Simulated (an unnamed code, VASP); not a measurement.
**Cross-check of Te7Pd20 (R-3) between VASP and the unnamed code**

Aim: how closely do two programs agree when they are given the same cell, functional and k mesh? Of the first pair: The structure shown is the start of the unnamed-code relaxation below; VASP solves that cell, so the two are compared at the walk's first step.

Method: plane waves, with VASP 6.6.1 beside it; PBEsol, in the unnamed code.

**1. Starting point**

It takes space group R-3 (No. 148, trigonal). Conventional cell: a = 11.950 Å, b = 11.950 Å, c = 11.281 Å, α = 90.00°, β = 90.00°, γ = 120.00°. Nearest to Te lie 12 Pd at 2.86 to 2.89 Å. Nearest to Te lie 10 Pd at 2.64 to 3.38 Å. Nearest to Pd lie 3 Te at 2.68 Å and 7 Pd at 2.70 to 2.91 Å. Nearest to Pd lie 3 Te at 2.68 to 2.86 Å and 6 Pd at 2.85 to 2.96 Å. Nearest to Pd lie 4 Te at 2.68 to 2.89 Å and 6 Pd at 2.84 to 2.96 Å. Nearest to Pd lie 4 Te at 2.64 to 3.38 Å and 9 Pd at 2.84 to 3.37 Å. Farther neighbours and most contacts between anions are not listed.

**2. The unnamed code: relaxation, PBEsol**

The unnamed code runs on its default PAW (the set named soft_2) files.

The two programs are compared at the cell with which this relaxation starts, whose forces are those of its first step.

The input, input.yaml:

```yaml
crystal:
  lattice:
    - [5.9748832, 3.4496004, 3.7602191]
    - [-5.9748832, 3.4496004, 3.7602191]
    - [0.0, -6.8992008, 3.7602191]
  atoms:
    - { symbol: Te, position: [1.0, 0.0, 0.0] }
    - { symbol: Te, position: [0.88102716, 0.4542055, 0.72281752] }
    - { symbol: Te, position: [0.72281752, 0.88102716, 0.4542055] }
    - { symbol: Te, position: [0.4542055, 0.72281752, 0.88102716] }
    - { symbol: Te, position: [0.11897284, 0.5457945, 0.27718248] }
    - { symbol: Te, position: [0.27718248, 0.11897284, 0.5457945] }
    - { symbol: Te, position: [0.5457945, 0.27718248, 0.11897284] }
    - { symbol: Pd, position: [0.38027049, 0.38027049, 0.38027049] }
    - { symbol: Pd, position: [0.61972951, 0.61972951, 0.61972951] }
    - { symbol: Pd, position: [0.32901763, 0.01174043, 0.22020626] }
    - { symbol: Pd, position: [0.22020626, 0.32901763, 0.01174043] }
    - { symbol: Pd, position: [0.01174043, 0.22020626, 0.32901763] }
    - { symbol: Pd, position: [0.67098237, 0.98825957, 0.77979374] }
    - { symbol: Pd, position: [0.77979374, 0.67098237, 0.98825957] }
    - { symbol: Pd, position: [0.98825957, 0.77979374, 0.67098237] }
    - { symbol: Pd, position: [0.14397032, 0.68277074, 0.98824474] }
    - { symbol: Pd, position: [0.98824474, 0.14397032, 0.68277074] }
    - { symbol: Pd, position: [0.68277074, 0.98824474, 0.14397032] }
    - { symbol: Pd, position: [0.85602968, 0.31722926, 0.01175526] }
    - { symbol: Pd, position: [0.01175526, 0.85602968, 0.31722926] }
    - { symbol: Pd, position: [0.31722926, 0.01175526, 0.85602968] }
    - { symbol: Pd, position: [0.68343832, 0.22323876, 0.4572817] }
    - { symbol: Pd, position: [0.4572817, 0.68343832, 0.22323876] }
    - { symbol: Pd, position: [0.22323876, 0.4572817, 0.68343832] }
    - { symbol: Pd, position: [0.31656168, 0.77676124, 0.5427183] }
    - { symbol: Pd, position: [0.5427183, 0.31656168, 0.77676124] }
    - { symbol: Pd, position: [0.77676124, 0.5427183, 0.31656168] }
basis:
  ecutwfc: 420
  xc_grid: 2
hamiltonian:
  xc: pbesol
kpoints:
  mp_grid: { grid: [5, 5, 5] }
scf:
  occupations: { method: fermi_dirac, width: 0.05 }
  max_iter: 150
output:
  forces: true
  stress: true
relax:
  f_tol: 0.01
  max_steps: 60
  cell: {}
checkpoint:
  write: "../pbesol.run"
  compress: false
  write_wavefunctions: false
  write_every: 100000
```

Command:

```
$ dft run input.yaml --threads 4 --pin off --max-ram 5652MiB --backend cpu --events-out ev --progress --plain --runs-dir out
```

Numbers of over 12 decimals in the logs are rounded to 6 here.

Log:

```text
Engine: dft, aarch64-unknown-linux-gnu
Pseudopotentials: kind: paw
Pseudopotential: Te, paw, valence charge 16, recommended cutoff 420 eV (normal), Te.paw
Pseudopotential: Pd, paw, valence charge 18, recommended cutoff 420 eV (normal), Pd.paw
Functional definition: PBEsol
  exchange = pbesol_x
  correlation = pbesol_c
Crystal: 27 atoms, lattice volume = 465.010 Å³
Basis set: ecut = 420 eV, 9049 PW (Γ), exchange–correlation on 108×108×108 points (8 copies of the dense FFT grid, shifted against one another)
Bands: 284, of which v1, the nominal top of the filled ones, is band 236 counted from 1 (235 counted from 0)
Symmetry: 6 space group operations
Space group: R-3 (ITA 148), of the structure as read, at distance tolerance 7.7e-5 Å
k-points: 23 of 125
Non-local potential: Te, projectors of the file, l = 0: 2, l = 1: 2, l = 2: 2, l = 3: 2
Non-local potential: Pd, projectors of the file, l = 0: 2, l = 1: 2, l = 2: 2, l = 3: 1
PAW form: soft (Blöchl's): semilocal exchange-correlation on the pseudo side does not see the compensation charge
PAW frozen core: Te, regenerated for the run's functional, and the local potential with it (the file was generated under x = pbe(κ = 0.804, μ = 0.219515), c = pbe(β = 0.066725))
PAW frozen core: Pd, regenerated for the run's functional, and the local potential with it (the file was generated under x = pbe(κ = 0.804, μ = 0.219515), c = pbe(β = 0.066725))
PAW one-centre angular grid: Te, 590 points (default); XC on 64 Gauss nodes
PAW one-centre angular grid: Pd, 590 points (default); XC on 64 Gauss nodes
Initial density: superposition of atomic densities (neutral atoms: chi_scale 0, normalization atom), corrected by the library's trained network
Initial wavefunctions: pseudopotential atomic-orbital guess
Functional: x = pbesol(κ = 0.804, μ = 0.123457), c = pbesol(β = 0.046)
SCF iter   1: F=—  HF=-186451.758969 eV  |F-HF|=—  |Δ(HF+E_count)|=         —  Δρ=1.23e-2  dr2=7.64e-1  ethr=1.77e-3  ⟨swp⟩=6.0  Hψ=24905  notcnv=0  defer=37
preconditioner: auto → Kerker (q_TF=auto, 2.735 Å⁻¹)  [metal: Δε(μ)=0.028 eV  Ē_g=8.411 eV  σ=0.050 eV  W_gap=0.14  n_scr=164 (ndim 8)  ℏωp=26.8 eV  f_vac=0.000  D(μ)=13.26/eV (n_scr^D=92)]
SCF iter   2: F=—  HF=-186451.619399 eV  |F-HF|=—  |Δ(HF+E_count)|=   1.40e-1  Δρ=5.04e-3  dr2=1.47e-1  ethr=1.62e-4  ⟨swp⟩=2.0  Hψ=7764  notcnv=0  defer=797
SCF iter   3: F=—  HF=-186451.593334 eV  |F-HF|=—  |Δ(HF+E_count)|=   2.61e-2  Δρ=1.12e-3  dr2=9.87e-3  ethr=3.12e-5  ⟨swp⟩=2.0  Hψ=8055  notcnv=0  defer=797
SCF iter   4: F=—  HF=-186451.592184 eV  |F-HF|=—  |Δ(HF+E_count)|=   1.15e-3  Δρ=2.30e-4  dr2=1.01e-3  ethr=2.09e-6  ⟨swp⟩=2.0  Hψ=8478  notcnv=0  defer=797
SCF iter   5: F=—  HF=-186451.592056 eV  |F-HF|=—  |Δ(HF+E_count)|=   1.28e-4  Δρ=9.06e-5  dr2=1.10e-4  ethr=2.14e-7  ⟨swp⟩=2.0  Hψ=8363  notcnv=0  defer=797
SCF iter   6: F=—  HF=-186451.592062 eV  |F-HF|=—  |Δ(HF+E_count)|=   5.26e-6  Δρ=2.76e-5  dr2=6.06e-6  ethr=2.33e-8  ⟨swp⟩=2.0  Hψ=8385  notcnv=0  defer=797
SCF iter   7: F=—  HF=-186451.592922 eV  |F-HF|=—  |Δ(HF+E_count)|=   8.60e-4  Δρ=1.01e-5  dr2=8.26e-7  ethr=1.28e-9  ⟨swp⟩=2.0  Hψ=8622  notcnv=0  defer=797
SCF iter   8: F=-186451.592922 eV  HF=-186451.592922 eV  |F-HF|=6.64e-8  |Δ(HF+E_count)|=   1.01e-7  Δρ=3.09e-6  dr2=8.13e-8  ethr=2.12e-11  ⟨swp⟩=3.0  Hψ=20596  notcnv=0
SCF 1 converged in 8 iterations: F = -186451.592922 eV  dr2 = 8.13e-8
  greatest PAW one-centre occupation: 0.999 electrons in one spin orbital (limit 2), on the Pd atom at site 14 (counted from 0), in its partial waves of l = 0
relax step   1: F+E_penalty+E_count = -186451.59292155 eV  Δ(F+E_penalty+E_count) = +0.000e0 eV  max|allowed force component| = 2.114e-2 eV/Å  Δτ_max = 0.0000 Å  P = -4.468 GPa  Ω = 465.010 Å³  (8 SCF iters, dr2 threshold 1.00e-7 eV, accepted)
[...]
relax step   5: F+E_penalty+E_count = -186451.81673473 eV  Δ(F+E_penalty+E_count) = -5.212e-3 eV  max|allowed force component| = 7.597e-3 eV/Å  Δτ_max = 0.0391 Å  P = -0.017 GPa  Ω = 449.876 Å³  energy of the carried Pulay correction = +4.485e-3 eV  (7 SCF iters, dr2 threshold 2.26e-7 eV, accepted)
[...]
relax step   6: F+E_penalty+E_count = -186451.81155791 eV  Δ(F+E_penalty+E_count) = +5.177e-3 eV  max|allowed force component| = 7.557e-3 eV/Å  Δτ_max = 0.0000 Å  P = -0.003 GPa  Ω = 449.876 Å³  stress off target by 7.52e-3 GPa  SCF on the basis re-selected at this cell (its energy is not comparable with the rows above)  (6 SCF iters)
basis re-selected at this cell: Δ(F+E_penalty+E_count) = +5.177e-3 eV, ΔP = +0.014 GPa vs the last step (what re-selecting the basis moved, of the pressure what is left beyond the Pulay correction that the steps carried, after the strain that the cell walked since its last selection, with what the two solves' SCF thresholds leave and, on support functions, any second-order correction that the steps lacked; it is no m [...]
SCF converged after 6 iterations
Free energy (F): -186451.811558 eV
Harris-Foulkes:  -186451.811558 eV  (|F-HF|=2.91e-11)
Internal energy: -186451.705274 eV  (E = F + TS)
E sigma→0 (E₀):  -186451.758416 eV
Entropy (-TS):   -0.106284 eV (-3.936 meV/atom)
Fermi energy:    18.734646 eV
--- Per-component energies (eV) ---
  E_band       = -4111.239307
  E_kinetic    = 11592.685641
  E_local      = -43031.589932  (includes V_loc(G=0)·N_el)
  E_nonlocal   = 2257.228941
  E_hartree    = 19669.721220
  E_xc         = -4229.925838
  E_vxc        = -4970.349084  (∫ρ·V_xc dr)
  E_paw        = -105821.137596  (= ΣΔE_a)
  E_vpaw       = -9298.659923  (= ΣTr[D̂ρ^β])
  E_aug_tail   = 0.002685  (compensation charges beyond the density's cutoff)
  E_ewald      = -66897.364584
  E_core_change = 8.674188  (= ΣΔE_core)
  E_smearing   = -0.106284  (= −TS)
  E_closure    = -0.000000  (closes the sum)
  Σ components = -186451.811558   (vs F -186451.811558, Δ=0.00e0)
--- Forces (eV/Å), atoms counted from 1 ---
  atom   1  Te     0.00000000    -0.00000000     0.00000000
  atom   2  Te    -0.00241511     0.00114376    -0.00075797
  atom   3  Te     0.00021703    -0.00266343    -0.00075797
  atom   4  Te     0.00219808     0.00151966    -0.00075797
  atom   5  Te     0.00241511    -0.00114376     0.00075797
  atom   6  Te    -0.00021703     0.00266343     0.00075797
  atom   7  Te    -0.00219808    -0.00151966     0.00075797
  atom   8  Pd    -0.00000000    -0.00000000    -0.00755670
  atom   9  Pd     0.00000000     0.00000000     0.00755670
  atom  10  Pd     0.00115021    -0.00300648     0.00417948
  atom  11  Pd     0.00202858     0.00249935     0.00417948
  atom  12  Pd    -0.00317879     0.00050713     0.00417948
  atom  13  Pd    -0.00115021     0.00300648    -0.00417948
  atom  14  Pd    -0.00202858    -0.00249935    -0.00417948
  atom  15  Pd     0.00317879    -0.00050713    -0.00417948
  atom  16  Pd    -0.00054083     0.00203618     0.00186726
  atom  17  Pd    -0.00149297    -0.00148646     0.00186726
  atom  18  Pd     0.00203380    -0.00054972     0.00186726
  atom  19  Pd     0.00054083    -0.00203618    -0.00186726
  atom  20  Pd     0.00149297     0.00148646    -0.00186726
  atom  21  Pd    -0.00203380     0.00054972    -0.00186726
  atom  22  Pd    -0.00093032     0.00355302    -0.00274981
  atom  23  Pd    -0.00261184    -0.00258219    -0.00274981
  atom  24  Pd     0.00354216    -0.00097083    -0.00274981
  atom  25  Pd     0.00093032    -0.00355302     0.00274981
  atom  26  Pd     0.00261184     0.00258219     0.00274981
  atom  27  Pd    -0.00354216     0.00097083     0.00274981
  max |Σ_I F_I| component: 6.94e-18 eV/Å
--- Stress (GPa, compression-positive) ---
       -0.007518       0.000000      -0.000000
       -0.000000      -0.007518      -0.000000
       -0.000000      -0.000000       0.005396
  P = ⅓ Tr σ = -0.0032 GPa (-0.032 kbar)
--- Relaxed structure (5 steps of the walk, 4 accepted, 1 SCFs on fresh bases) ---
  F+E_penalty+E_count = -186451.81155791 eV   max|allowed force component| = 7.557e-3 eV/Å   (the final SCF, on the basis selected at the relaxed cell)
  cell:  # Å, volume = 449.8756 Å³
    - [5.910493, 3.412425, 3.717529]
    - [-5.910493, 3.412425, 3.717529]
    - [3.302441159125615e-19, -6.824850, 3.717529]
  atoms:
    - { symbol: Te, position: [1.0, 5.551115123125783e-17, 0.0] }
    - { symbol: Te, position: [0.881855, 0.454886, 0.721966] }
    - { symbol: Te, position: [0.721966, 0.881855, 0.454886] }
    - { symbol: Te, position: [0.454886, 0.721966, 0.881855] }
    - { symbol: Te, position: [0.118145, 0.545114, 0.278034] }
    - { symbol: Te, position: [0.278034, 0.118145, 0.545114] }
    - { symbol: Te, position: [0.545114, 0.278034, 0.118145] }
    - { symbol: Pd, position: [0.379150, 0.379150, 0.379150] }
    - { symbol: Pd, position: [0.620850, 0.620850, 0.620850] }
    - { symbol: Pd, position: [0.331809, 0.00822765, 0.220646] }
    - { symbol: Pd, position: [0.220646, 0.331809, 0.00822765] }
    - { symbol: Pd, position: [0.00822765, 0.220646, 0.331809] }
    - { symbol: Pd, position: [0.668191, 0.991772, 0.779354] }
    - { symbol: Pd, position: [0.779354, 0.668191, 0.991772] }
    - { symbol: Pd, position: [0.991772, 0.779354, 0.668191] }
    - { symbol: Pd, position: [0.143766, 0.683517, 0.987905] }
    - { symbol: Pd, position: [0.987905, 0.143766, 0.683517] }
    - { symbol: Pd, position: [0.683517, 0.987905, 0.143766] }
    - { symbol: Pd, position: [0.856234, 0.316483, 0.012095] }
    - { symbol: Pd, position: [0.012095, 0.856234, 0.316483] }
    - { symbol: Pd, position: [0.316483, 0.012095, 0.856234] }
    - { symbol: Pd, position: [0.678322, 0.220900, 0.459642] }
    - { symbol: Pd, position: [0.459642, 0.678322, 0.220900] }
    - { symbol: Pd, position: [0.220900, 0.459642, 0.678322] }
    - { symbol: Pd, position: [0.321678, 0.779100, 0.540358] }
    - { symbol: Pd, position: [0.540358, 0.321678, 0.779100] }
    - { symbol: Pd, position: [0.779100, 0.540358, 0.321678] }
```

Wall time 7.3 min (4 threads of Arm Neoverse V1, shared host).

The column dr2 measures how far the density is from self-consistency, as an energy; F and HF (Harris–Foulkes) agree once it is small.

(Continued in part 2 of 3.)

[Lines on the potential files, build, host, timing and source positions are cut from VASP's logs without a mark.]

[Logs are printed without paths, hosts, clocks, repeated set-up lines and the standing remarks that a program may print on its own settings, such as how far it seeks lower states.]

[Hosts, paths, dates, database ids (printed as entryN), source tags and the programs' standing remarks are cut or masked in the printed files.]

[VASP runs that did not converge can be left out without a line of their own.]
